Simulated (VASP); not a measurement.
# ZrRh3 (Pm-3m) in VASP: single point with r2SCAN

Aim: the single point of ZrRh3 with r2SCAN.

Program: VASP 6.6.1. These are calculated values, not measurements. Logs are shortened: lines on timing, memory, paths and dates and some standing lists are left out, and cuts for length are marked.

## Step 1: The cell of the first run

It takes space group Pm-3m (No. 221, cubic). Conventional cell: a = 3.931 Å, b = 3.931 Å, c = 3.931 Å, α = 90.00°, β = 90.00°, γ = 90.00°. Within 3.7 Å of Zr (site symmetry m-3m) lie 12 Rh at 2.78 Å. Within 3.7 Å of Rh (site symmetry 4/mmm) lie 4 Zr at 2.78 Å and 8 Rh at 2.78 Å.

## Step 2: Single point, r2SCAN

POSCAR reads:

```
ZrRh3
1.0
    3.9310507000      0.0000000000      0.0000000000
    0.0000000000      3.9310507000      0.0000000000
    0.0000000000      0.0000000000      3.9310507000
Zr Rh
1 3
Direct
    0.0000000000      0.0000000000      0.0000000000
    0.0000000000      0.5000000000      0.5000000000
    0.5000000000      0.0000000000      0.5000000000
    0.5000000000      0.5000000000      0.0000000000
```

INCAR.step1 reads:

```
SYSTEM = ZrRh3
ALGO = Normal
EDIFF = 1E-5
ENCUT = 550
GGA = PE
GGA_COMPAT = .False.
ISMEAR = -1
LASPH = .True.
LCHARG = .False.
LREAL = .False.
LWAVE = .True.
NBANDS = 36
NELM = 120
PREC = Accurate
SIGMA = 0.1
```

INCAR.step2 reads:

```
SYSTEM = ZrRh3
ALGO = Normal
EDIFF = 1E-6
ENCUT = 550
GGA_COMPAT = .False.
ISIF = 2
ISMEAR = -1
ISTART = 1
LASPH = .True.
LCHARG = .False.
LMIXTAU = .True.
LREAL = .False.
LWAVE = .False.
METAGGA = R2SCAN
NBANDS = 36
NELM = 120
PREC = Accurate
SIGMA = 0.1
```

KPOINTS reads:

```
k-points
0
Gamma
  9 9 9
  0 0 0
```

Potentials or basis: VASP PAW PBE potentials, release 64 (Zr_sv, Rh_pv).

Command:

```console
$ cat potpaw_PBE.64/Zr_sv/POTCAR potpaw_PBE.64/Rh_pv/POTCAR > POTCAR
$ cp INCAR.step1 INCAR
$ mpirun -np 1 vasp_std > vasp.out
$ cp INCAR.step2 INCAR
$ mpirun -np 1 vasp_std > vasp.out
```

OUTCAR:

```text
SYSTEM = ZrRh3
   EDIFF = 1E-6
   ENCUT = 550
   ISIF = 2
   ISMEAR = -1
   ISTART = 1
   LASPH = .True.
   LREAL = .False.
   METAGGA = R2SCAN
   NELM = 120
   PREC = Accurate

 ion  position               nearest neighbor table
   1  0.000  0.000  0.000-   2 2.78   3 2.78   4 2.78   2 2.78   3 2.78   2 2.78   4 2.78   2 2.78
                             3 2.78   4 2.78   3 2.78   4 2.78
   2  0.000  0.500  0.500-   1 2.78   3 2.78   4 2.78   1 2.78   4 2.78   1 2.78   3 2.78   1 2.78
                             3 2.78   4 2.78   4 2.78   3 2.78
   3  0.500  0.000  0.500-   1 2.78   2 2.78   4 2.78   1 2.78   4 2.78   2 2.78   4 2.78   4 2.78
                             1 2.78   2 2.78   1 2.78   2 2.78
   4  0.500  0.500  0.000-   1 2.78   2 2.78   3 2.78   2 2.78   3 2.78   1 2.78   3 2.78   3 2.78
                             1 2.78   2 2.78   2 2.78   1 2.78

  LATTYP: Found a simple cubic cell.
 ALAT       =     3.9310507000

  Lattice vectors:

 A1 = (   3.9310507000,   0.0000000000,   0.0000000000)
 A2 = (   0.0000000000,   3.9310507000,   0.0000000000)
 A3 = (   0.0000000000,   0.0000000000,   3.9310507000)

Analysis of symmetry for initial positions (statically):
=====================================================================
 Subroutine PRICEL returns:
 Original cell was already a primitive cell.

 Routine SETGRP: Setting up the symmetry group for a
 simple cubic supercell.

 Subroutine GETGRP returns: Found 48 space group operations
 (whereof 48 operations were pure point group operations)
 out of a pool of 48 trial point group operations.

The static configuration has the point symmetry O_h .

Analysis of symmetry for dynamics (positions and initial velocities):
=====================================================================
 Subroutine PRICEL returns:
 Original cell was already a primitive cell.

 Routine SETGRP: Setting up the symmetry group for a
 simple cubic supercell.

 Subroutine GETGRP returns: Found 48 space group operations
 (whereof 48 operations were pure point group operations)
 out of a pool of 48 trial point group operations.

The dynamic configuration has the point symmetry O_h .

 Subroutine INISYM returns: Found 48 space group operations
 (whereof 48 operations are pure point group operations),
 and found     1 'primitive' translations

----------------------------------------------------------------------------------------

                                     Primitive cell

  volume of cell :      60.7472

  direct lattice vectors                    reciprocal lattice vectors
     3.931050700  0.000000000  0.000000000     0.254384915  0.000000000  0.000000000
[... 93 lines left out ...]
   NSW    =      0    number of steps for IOM
   IBRION =     -1    ionic relax: 0-MD 1-quasi-New 2-CG
   NFREE  =      0    steps in history (QN), initial steepest desc. (CG)
   ISIF   =      2    stress and relaxation
   ISYM   =      2    0-nonsym 1-usesym 2-fastsym
   POTIM  = 0.5000    time-step for ionic-motion
   TEBEG  =    0.0;   TEEND  =   0.0 temperature during run
   PSTRESS=    0.0 pullay stress
   NELECT =      57.0000    total number of electrons
   NUPDOWN=      -1.0000    fix difference up-down
   EMIN   =  10.00;   EMAX   =-10.00  energy-range for DOS
   EFERMI =   0.00;   METHOD = LEGACY
   ISMEAR =    -1;   SIGMA  =   0.10  broadening in eV -4-tet -1-fermi 0-gaus
   EFERMI_NEDOS =   21; number of points for ismear=-14 and -15
   IALGO  =     38    algorithm
   IMIX   =      4    mixing-type and parameters
     AMIX     =   0.40;   BMIX     =  1.00
     AMIX_MAG =   1.60;   BMIX_MAG =  1.00
  volume/ion in A,a.u.               =      15.19       102.49
  Fermi-wavevector in a.u.,A,eV,Ry     =   1.602721  3.028703 34.949464  2.568713
  Thomas-Fermi vector in A             =   2.699497
   LORBIT       =      0    0 simple, 1 ext, 2 COOP (PROOUT), +10 PAW based schemes
   METAGGA = R2SCAN    functional components
   LHFCALC =     F    Hartree Fock is set to
   AEXX    =    0.0000 exact exchange contribution
   IVDW    =     0    specifies the selected vdW correction
   LEPSILON=     F    determine dielectric tensor
   LRPA    =     F    only Hartree local field effects (RPA)
 non-spin polarized calculation
  energy-cutoff  :      550.00
  volume of cell :       60.75
 maximum number of plane-waves:      1800
 NGX is ok and might be reduce to    30
   NGX = 15   NGY = 15   NGZ = 15

 number of electron      56.9999974 magnetization

 Free energy of the ion-electron system (eV)
  ---------------------------------------------------
  ext. energy  EPLUGINS =         0.00000000
  ---------------------------------------------------
  free energy    TOTEN  =       -98.20811111 eV

  energy without entropy =      -98.10313911  energy(sigma->0) =      -98.15562511

 E-fermi :  11.1631     XC(G=0): -14.4548

 val. band max:       11.1518768631   @ k =   0.4444   0.3333   0.1111
 cond. band min:      11.1780485304   @ k =   0.3333   0.0000   0.0000
 fundamental gap:      0.0261716673
 Fermi energy:        11.1630904879

 k-point     1 :       0.0000    0.0000    0.0000
  band No.  band energies     occupation
      1     -39.0750      2.00000
      2     -36.5955      2.00000
      3     -36.5955      2.00000
      4     -36.5955      2.00000
      5     -36.3779      2.00000
      6     -36.3779      2.00000
[... 925 lines left out ...]
     35      15.1700      0.00000
     36      18.0728      0.00000

 [... further k-points ...]

------------------------ aborting loop because EDIFF is reached ----------------------------------------

  FORCE on cell =-STRESS in cart. coord.  units (eV):
  Direction    XX          YY          ZZ          XY          YZ          ZX
  --------------------------------------------------------------------------------------
  -------------------------------------------------------------------------------------
  Total        0.1623943      0.1623943      0.1623943     -0.0000000      0.0000000     -0.0000000
  in kB        4.2830732      4.2830732      4.2830732     -0.0000000      0.0000000     -0.0000000
  external PRESSURE =       4.2830732 kB  Pullay stress =       0.0000000 kB

 VOLUME and BASIS-vectors are now :
 -----------------------------------------------------------------------------
  energy-cutoff  :      550.00
  volume of cell :       60.75
      direct lattice vectors                 reciprocal lattice vectors
     3.931050700  0.000000000  0.000000000     0.254384915  0.000000000  0.000000000
     0.000000000  3.931050700  0.000000000     0.000000000  0.254384915  0.000000000
     0.000000000  0.000000000  3.931050700     0.000000000  0.000000000  0.254384915

 POSITION                                       TOTAL-FORCE (eV/Angst)
 -----------------------------------------------------------------------------------
      0.00000      0.00000      0.00000         0.000000      0.000000      0.000000
      0.00000      1.96553      1.96553         0.000000      0.000000      0.000000
      1.96553      0.00000      1.96553         0.000000      0.000000      0.000000
      1.96553      1.96553      0.00000         0.000000      0.000000      0.000000
 -----------------------------------------------------------------------------------
    total drift:                                0.000000      0.000000     -0.000000

  FREE ENERGIE OF THE ION-ELECTRON SYSTEM (eV)
  ---------------------------------------------------
  free  energy   TOTEN  =       -98.2081111063 eV

  energy  without entropy=      -98.1031391063  energy(sigma->0) =      -98.15562511
```

OUTCAR.step1:

```text
SYSTEM = ZrRh3
   EDIFF = 1E-5
   ENCUT = 550
   GGA = PE
   ISMEAR = -1
   LASPH = .True.
[... 1168 lines left out ...]
      0.00000      1.96553      1.96553         0.000000      0.000000      0.000000
      1.96553      0.00000      1.96553         0.000000      0.000000      0.000000
      1.96553      1.96553      0.00000         0.000000      0.000000      0.000000
 -----------------------------------------------------------------------------------
    total drift:                                0.000000      0.000000     -0.000000

  FREE ENERGIE OF THE ION-ELECTRON SYSTEM (eV)
  ---------------------------------------------------
  free  energy   TOTEN  =       -33.1105406977 eV

  energy  without entropy=      -32.9956773461  energy(sigma->0) =      -33.05310902
```

Wall time 3 min (1 thread of Intel Xeon 8481C, shared host); peak memory 0.21 GiB.

Results:

```
Free energy            : -98.2081 eV
Pressure               : 0.4 GPa
Band gap on the k mesh : zero (an odd number of electrons rules out a gap without spin polarisation)
```

Levels at points of the mesh, in eV from the Fermi level:
| k point | band 25 | band 26 | band 27 | band 28 | band 29 | band 30 | band 31 | band 32 |
| --- | --- | --- | --- | --- | --- | --- | --- | --- |
| (0.00, 0.00, 0.00) | -0.38 | 0.61 | 1.14 | 1.14 | 1.14 | 3.93 | 3.93 | 3.96 |

Caveat: the PAW data sets were made with another functional, which shifts forces and pressure a little.

The gap in the log of VASP goes by the Fermi energy; the results here count the filled bands.